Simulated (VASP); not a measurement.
# NbRu (Pm-3m) in VASP: single point with PBEsol

Aim: the single point of NbRu with PBEsol.

All numbers are computed with VASP 6.6.1; they aren't measurements. Logs are shortened: lines on timing, memory, paths and dates and some standing lists are left out, and cuts for length are marked.

## 1. The cell of the first run

The structure is cubic, space group Pm-3m (No. 221). Conventional cell: a = 3.139 Å, b = 3.139 Å, c = 3.139 Å, α = 90.00°, β = 90.00°, γ = 90.00°. Nb (site symmetry m-3m) has 8 Ru at 2.72 Å and 6 Nb at 3.14 Å within 3.6 Å. Within 3.6 Å of Ru (site symmetry m-3m) lie 8 Nb at 2.72 Å and 6 Ru at 3.14 Å.

## 2. Single point, PBEsol

File INCAR:

```
  PREC = Accurate
  ENCUT = 520
  EDIFF = 1E-6
  ISMEAR = -1
  SIGMA = 0.05
  LREAL = F
  LASPH = T
  NELM = 60
  ALGO = Normal
  ISIF = 2
  LWAVE = F
  LCHARG = F
  GGA = PS
  NBANDS = 20
```

File KPOINTS:

```
regular mesh
0
Gamma
  12 12 12
```

File POSCAR:

```
NbRu
1.0
    3.1392355855      0.0000000000      0.0000000000
    0.0000000000      3.1392355855      0.0000000000
    0.0000000000      0.0000000000      3.1392355855
Nb Ru
1 1
Direct
    0.0000000000      0.0000000000      0.0000000000
    0.5000000000      0.5000000000      0.5000000000
```

Potentials or basis: VASP PAW PBE potentials, release 64 (Nb_sv, Ru_pv).

Launch:

```
$ cat potpaw_PBE.64/Nb_sv/POTCAR potpaw_PBE.64/Ru_pv/POTCAR > POTCAR
$ mpirun -np 1 vasp_std > vasp.out
```

OUTCAR:

```text
PREC = Accurate
   ENCUT = 520
   EDIFF = 1E-6
   ISMEAR = -1
   LREAL = F
   LASPH = T
   NELM = 60
   ISIF = 2
   GGA = PS

 ion  position               nearest neighbor table
   1  0.000  0.000  0.000-   2 2.72   2 2.72   2 2.72   2 2.72   2 2.72   2 2.72   2 2.72   2 2.72

   2  0.500  0.500  0.500-   1 2.72   1 2.72   1 2.72   1 2.72   1 2.72   1 2.72   1 2.72   1 2.72

  LATTYP: Found a simple cubic cell.
 ALAT       =     3.1392355855

  Lattice vectors:

 A1 = (   3.1392355855,   0.0000000000,   0.0000000000)
 A2 = (   0.0000000000,   3.1392355855,   0.0000000000)
 A3 = (   0.0000000000,   0.0000000000,   3.1392355855)

Analysis of symmetry for initial positions (statically):
=====================================================================
 Subroutine PRICEL returns:
 Original cell was already a primitive cell.

 Routine SETGRP: Setting up the symmetry group for a
 simple cubic supercell.

 Subroutine GETGRP returns: Found 48 space group operations
 (whereof 48 operations were pure point group operations)
 out of a pool of 48 trial point group operations.

The static configuration has the point symmetry O_h .

Analysis of symmetry for dynamics (positions and initial velocities):
=====================================================================
 Subroutine PRICEL returns:
 Original cell was already a primitive cell.

 Routine SETGRP: Setting up the symmetry group for a
 simple cubic supercell.

 Subroutine GETGRP returns: Found 48 space group operations
 (whereof 48 operations were pure point group operations)
 out of a pool of 48 trial point group operations.

The dynamic configuration has the point symmetry O_h .

 Subroutine INISYM returns: Found 48 space group operations
 (whereof 48 operations are pure point group operations),
 and found     1 'primitive' translations

----------------------------------------------------------------------------------------

                                     Primitive cell

  volume of cell :      30.9365

  direct lattice vectors                    reciprocal lattice vectors
     3.139235585  0.000000000  0.000000000     0.318548886  0.000000000  0.000000000
     0.000000000  3.139235585  0.000000000     0.000000000  0.318548886  0.000000000
     0.000000000  0.000000000  3.139235585     0.000000000  0.000000000  0.318548886

  length of vectors
     3.139235585  3.139235585  3.139235585     0.318548886  0.318548886  0.318548886

  position of ions in fractional coordinates (direct lattice)
     0.000000000  0.000000000  0.000000000
     0.500000000  0.500000000  0.500000000

  ion indices of the primitive-cell ions
   primitive index   ion index
                 1           1
                 2           2

----------------------------------------------------------------------------------------

 KPOINTS: regular mesh

Automatic generation of k-mesh.
 Grid dimensions read from file:
 generate k-points for:   12   12   12

 Generating k-lattice:

  Cartesian coordinates                     Fractional coordinates (reciprocal lattice)
     0.026545741  0.000000000  0.000000000     0.083333333  0.000000000  0.000000000
     0.000000000  0.026545741  0.000000000     0.000000000  0.083333333  0.000000000
     0.000000000  0.000000000  0.026545741     0.000000000  0.000000000  0.083333333

  Length of vectors
     0.026545741  0.026545741  0.026545741

  Shift w.r.t. Gamma in fractional coordinates (k-lattice)
     0.000000000  0.000000000  0.000000000

 Subroutine IBZKPT returns following result:
 ===========================================

 Found     84 irreducible k-points:

 Following reciprocal coordinates:
            Coordinates               Weight
  0.000000  0.000000  0.000000      1.000000
  0.083333  0.000000  0.000000      6.000000
  0.166667  0.000000  0.000000      6.000000
  0.250000  0.000000  0.000000      6.000000
  0.333333  0.000000  0.000000      6.000000
  0.416667  0.000000  0.000000      6.000000
[... 16 lines left out ...]
  0.333333  0.333333  0.000000     12.000000
  0.416667  0.333333  0.000000     24.000000
 [... further k-points ...]
   k-points           NKPTS =     84   k-points in BZ     NKDIM =     84   number of bands    NBANDS=     20
   number of dos      NEDOS =    301   number of ions     NIONS =      2
   total plane-waves  NPLWV =  13824
   dimension x,y,z NGX =    24 NGY =   24 NGZ =   24
   dimension x,y,z NGXF=    48 NGYF=   48 NGZF=   48
   ions per type =               1   1
   NGX,Y,Z   is equivalent  to a cutoff of  12.71, 12.71, 12.71 a.u.
   NGXF,Y,Z  is equivalent  to a cutoff of  25.42, 25.42, 25.42 a.u.
 SYSTEM =  unknown system
   PREC   = accura    normal or accurate (medium, high low for compatibility)
   ISTART =      0    job   : 0-new  1-cont  2-samecut
   ICHARG =      2    charge: 1-file 2-atom 10-const
   ISPIN  =      1    spin polarized calculation?
   LNONCOLLINEAR =      F non collinear calculations
   LSORBIT =      F    spin-orbit coupling
   LASPH  =      T    aspherical Exc in radial PAW
   ENCUT  =  520.0 eV  38.22 Ry    6.18 a.u.   5.84  5.84  5.84*2*pi/ulx,y,z
   NELM   =     60;   NELMIN=  2; NELMDL= -5     # of ELM steps
   EDIFF  = 0.1E-05   stopping-criterion for ELM
   LREAL  =      F    real-space projection
   EDIFFG = 0.1E-04   stopping-criterion for IOM
   NSW    =      0    number of steps for IOM
   IBRION =     -1    ionic relax: 0-MD 1-quasi-New 2-CG
   NFREE  =      0    steps in history (QN), initial steepest desc. (CG)
   ISIF   =      2    stress and relaxation
   ISYM   =      2    0-nonsym 1-usesym 2-fastsym
   POTIM  = 0.5000    time-step for ionic-motion
   TEBEG  =    0.0;   TEEND  =   0.0 temperature during run
   PSTRESS=    0.0 pullay stress
   NELECT =      27.0000    total number of electrons
   NUPDOWN=      -1.0000    fix difference up-down
   EMIN   =  10.00;   EMAX   =-10.00  energy-range for DOS
   EFERMI =   0.00;   METHOD = LEGACY
   ISMEAR =    -1;   SIGMA  =   0.05  broadening in eV -4-tet -1-fermi 0-gaus
   EFERMI_NEDOS =   21; number of points for ismear=-14 and -15
   IALGO  =     38    algorithm
   IMIX   =      4    mixing-type and parameters
     AMIX     =   0.40;   BMIX     =  1.00
     AMIX_MAG =   1.60;   BMIX_MAG =  1.00
  volume/ion in A,a.u.               =      15.47       104.39
  Fermi-wavevector in a.u.,A,eV,Ry     =   1.564488  2.956453 33.301919  2.447622
  Thomas-Fermi vector in A             =   2.667104
   LORBIT       =      0    0 simple, 1 ext, 2 COOP (PROOUT), +10 PAW based schemes
   GGA     = PS    functional components
   LHFCALC =     F    Hartree Fock is set to
   AEXX    =    0.0000 exact exchange contribution
   IVDW    =     0    specifies the selected vdW correction
   LEPSILON=     F    determine dielectric tensor
   LRPA    =     F    only Hartree local field effects (RPA)
 non-spin polarized calculation
  energy-cutoff  :      520.00
  volume of cell :       30.94
 maximum number of plane-waves:       856
 NGX is ok and might be reduce to    24
   NGX = 11   NGY = 11   NGZ = 11

 number of electron      26.9999994 magnetization

 Free energy of the ion-electron system (eV)
  ---------------------------------------------------
  ext. energy  EPLUGINS =         0.00000000
  ---------------------------------------------------
  free energy    TOTEN  =       -21.43527788 eV

  energy without entropy =      -21.40847364  energy(sigma->0) =      -21.42187576

 E-fermi :  12.8921     XC(G=0): -13.4722

 val. band max:       12.8902546779   @ k =   0.5000   0.4167   0.2500
 cond. band min:      12.8945228720   @ k =   0.4167   0.4167   0.4167
 fundamental gap:      0.0042681941
 Fermi energy:        12.8920637520

 k-point     1 :       0.0000    0.0000    0.0000
  band No.  band energies     occupation
      1     -42.5682      2.00000
      2     -30.2102      2.00000
      3     -30.2102      2.00000
      4     -30.2102      2.00000
      5     -18.4459      2.00000
      6     -18.4459      2.00000
[... 12 lines left out ...]
     19      21.4422      0.00000
     20      21.4422      0.00000

 k-point     2 :       0.0833    0.0000    0.0000
  band No.  band energies     occupation
      1     -42.5662      2.00000
      2     -30.2169      2.00000
      3     -30.2090      2.00000
      4     -30.2090      2.00000
      5     -18.4777      2.00000
      6     -18.4456      2.00000
[... 12 lines left out ...]
     19      20.9941      0.00000
     20      22.0346      0.00000

 k-point     3 :       0.1667    0.0000    0.0000
  band No.  band energies     occupation
      1     -42.5607      2.00000
      2     -30.2350      2.00000
      3     -30.2057      2.00000
      4     -30.2057      2.00000
      5     -18.5637      2.00000
      6     -18.4448      2.00000
[... 12 lines left out ...]
     19      19.9213      0.00000
     20      23.4279      0.00000

 k-point     4 :       0.2500    0.0000    0.0000
  band No.  band energies     occupation
      1     -42.5531      2.00000
      2     -30.2597      2.00000
      3     -30.2013      2.00000
      4     -30.2013      2.00000
      5     -18.6794      2.00000
      6     -18.4436      2.00000
[... 12 lines left out ...]
     19      18.6938      0.00000
     20      23.1761      0.00000

 k-point     5 :       0.3333    0.0000    0.0000
  band No.  band energies     occupation
      1     -42.5456      2.00000
      2     -30.2841      2.00000
      3     -30.1968      2.00000
      4     -30.1968      2.00000
      5     -18.7931      2.00000
      6     -18.4424      2.00000
[... 12 lines left out ...]
     19      17.7263      0.00000
     20      23.1753      0.00000
[... 353 lines left out ...]
      6     -18.6225      2.00000
[... 12 lines left out ...]
     19      17.7152      0.00000
     20      24.0769      0.00000

 k-point    22 :       0.5000    0.2500    0.0000
  band No.  band energies     occupation
      1     -42.5175      2.00000
      2     -30.3184      2.00000
      3     -30.2608      2.00000
      4     -30.1864      2.00000
      5     -18.8481      2.00000
      6     -18.6193      2.00000
[... 12 lines left out ...]
     19      17.1989      0.00000
     20      23.1910      0.00000

 k-point    23 :       0.3333    0.3333    0.0000
  band No.  band energies     occupation
      1     -42.5168      2.00000
      2     -30.2989      2.00000
      3     -30.2852      2.00000
      4     -30.1868      2.00000
      5     -18.7469      2.00000
      6     -18.7087      2.00000
[... 12 lines left out ...]
     19      18.4367      0.00000
     20      23.3712      0.00000

 k-point    24 :       0.4167    0.3333    0.0000
  band No.  band energies     occupation
      1     -42.5097      2.00000
      2     -30.3158      2.00000
      3     -30.2934      2.00000
      4     -30.1844      2.00000
      5     -18.7968      2.00000
      6     -18.7105      2.00000
[... 12 lines left out ...]
     19      17.5378      0.00000
     20      23.7391      0.00000

 [... further k-points ...]
[... 5 lines left out ...]
  --------------------------------------------------------------------------------------
  -------------------------------------------------------------------------------------
  Total       -0.0545653     -0.0545653     -0.0545653      0.0000000      0.0000000     -0.0000000
  in kB       -2.8258915     -2.8258915     -2.8258915      0.0000000      0.0000000     -0.0000000
  external PRESSURE =      -2.8258915 kB  Pullay stress =       0.0000000 kB

 VOLUME and BASIS-vectors are now :
 -----------------------------------------------------------------------------
  energy-cutoff  :      520.00
  volume of cell :       30.94
      direct lattice vectors                 reciprocal lattice vectors
     3.139235585  0.000000000  0.000000000     0.318548886  0.000000000  0.000000000
     0.000000000  3.139235585  0.000000000     0.000000000  0.318548886  0.000000000
     0.000000000  0.000000000  3.139235585     0.000000000  0.000000000  0.318548886

 POSITION                                       TOTAL-FORCE (eV/Angst)
 -----------------------------------------------------------------------------------
      0.00000      0.00000      0.00000         0.000000      0.000000      0.000000
      1.56962      1.56962      1.56962         0.000000      0.000000      0.000000
 -----------------------------------------------------------------------------------
    total drift:                                0.000000      0.000000     -0.000000

  FREE ENERGIE OF THE ION-ELECTRON SYSTEM (eV)
  ---------------------------------------------------
  free  energy   TOTEN  =       -21.4352778822 eV

  energy  without entropy=      -21.4084736446  energy(sigma->0) =      -21.42187576
```

Wall time 42 s (1 thread of Intel Xeon 8259CL, shared host); peak memory 0.18 GiB.

What came out:

- Free energy: -21.4353 eV
- Pressure: -0.3 GPa
- Band gap on the k mesh: zero (an odd number of electrons rules out a gap without spin polarisation)

Caveat: the PAW data sets were made with another functional, which shifts forces and pressure a little.
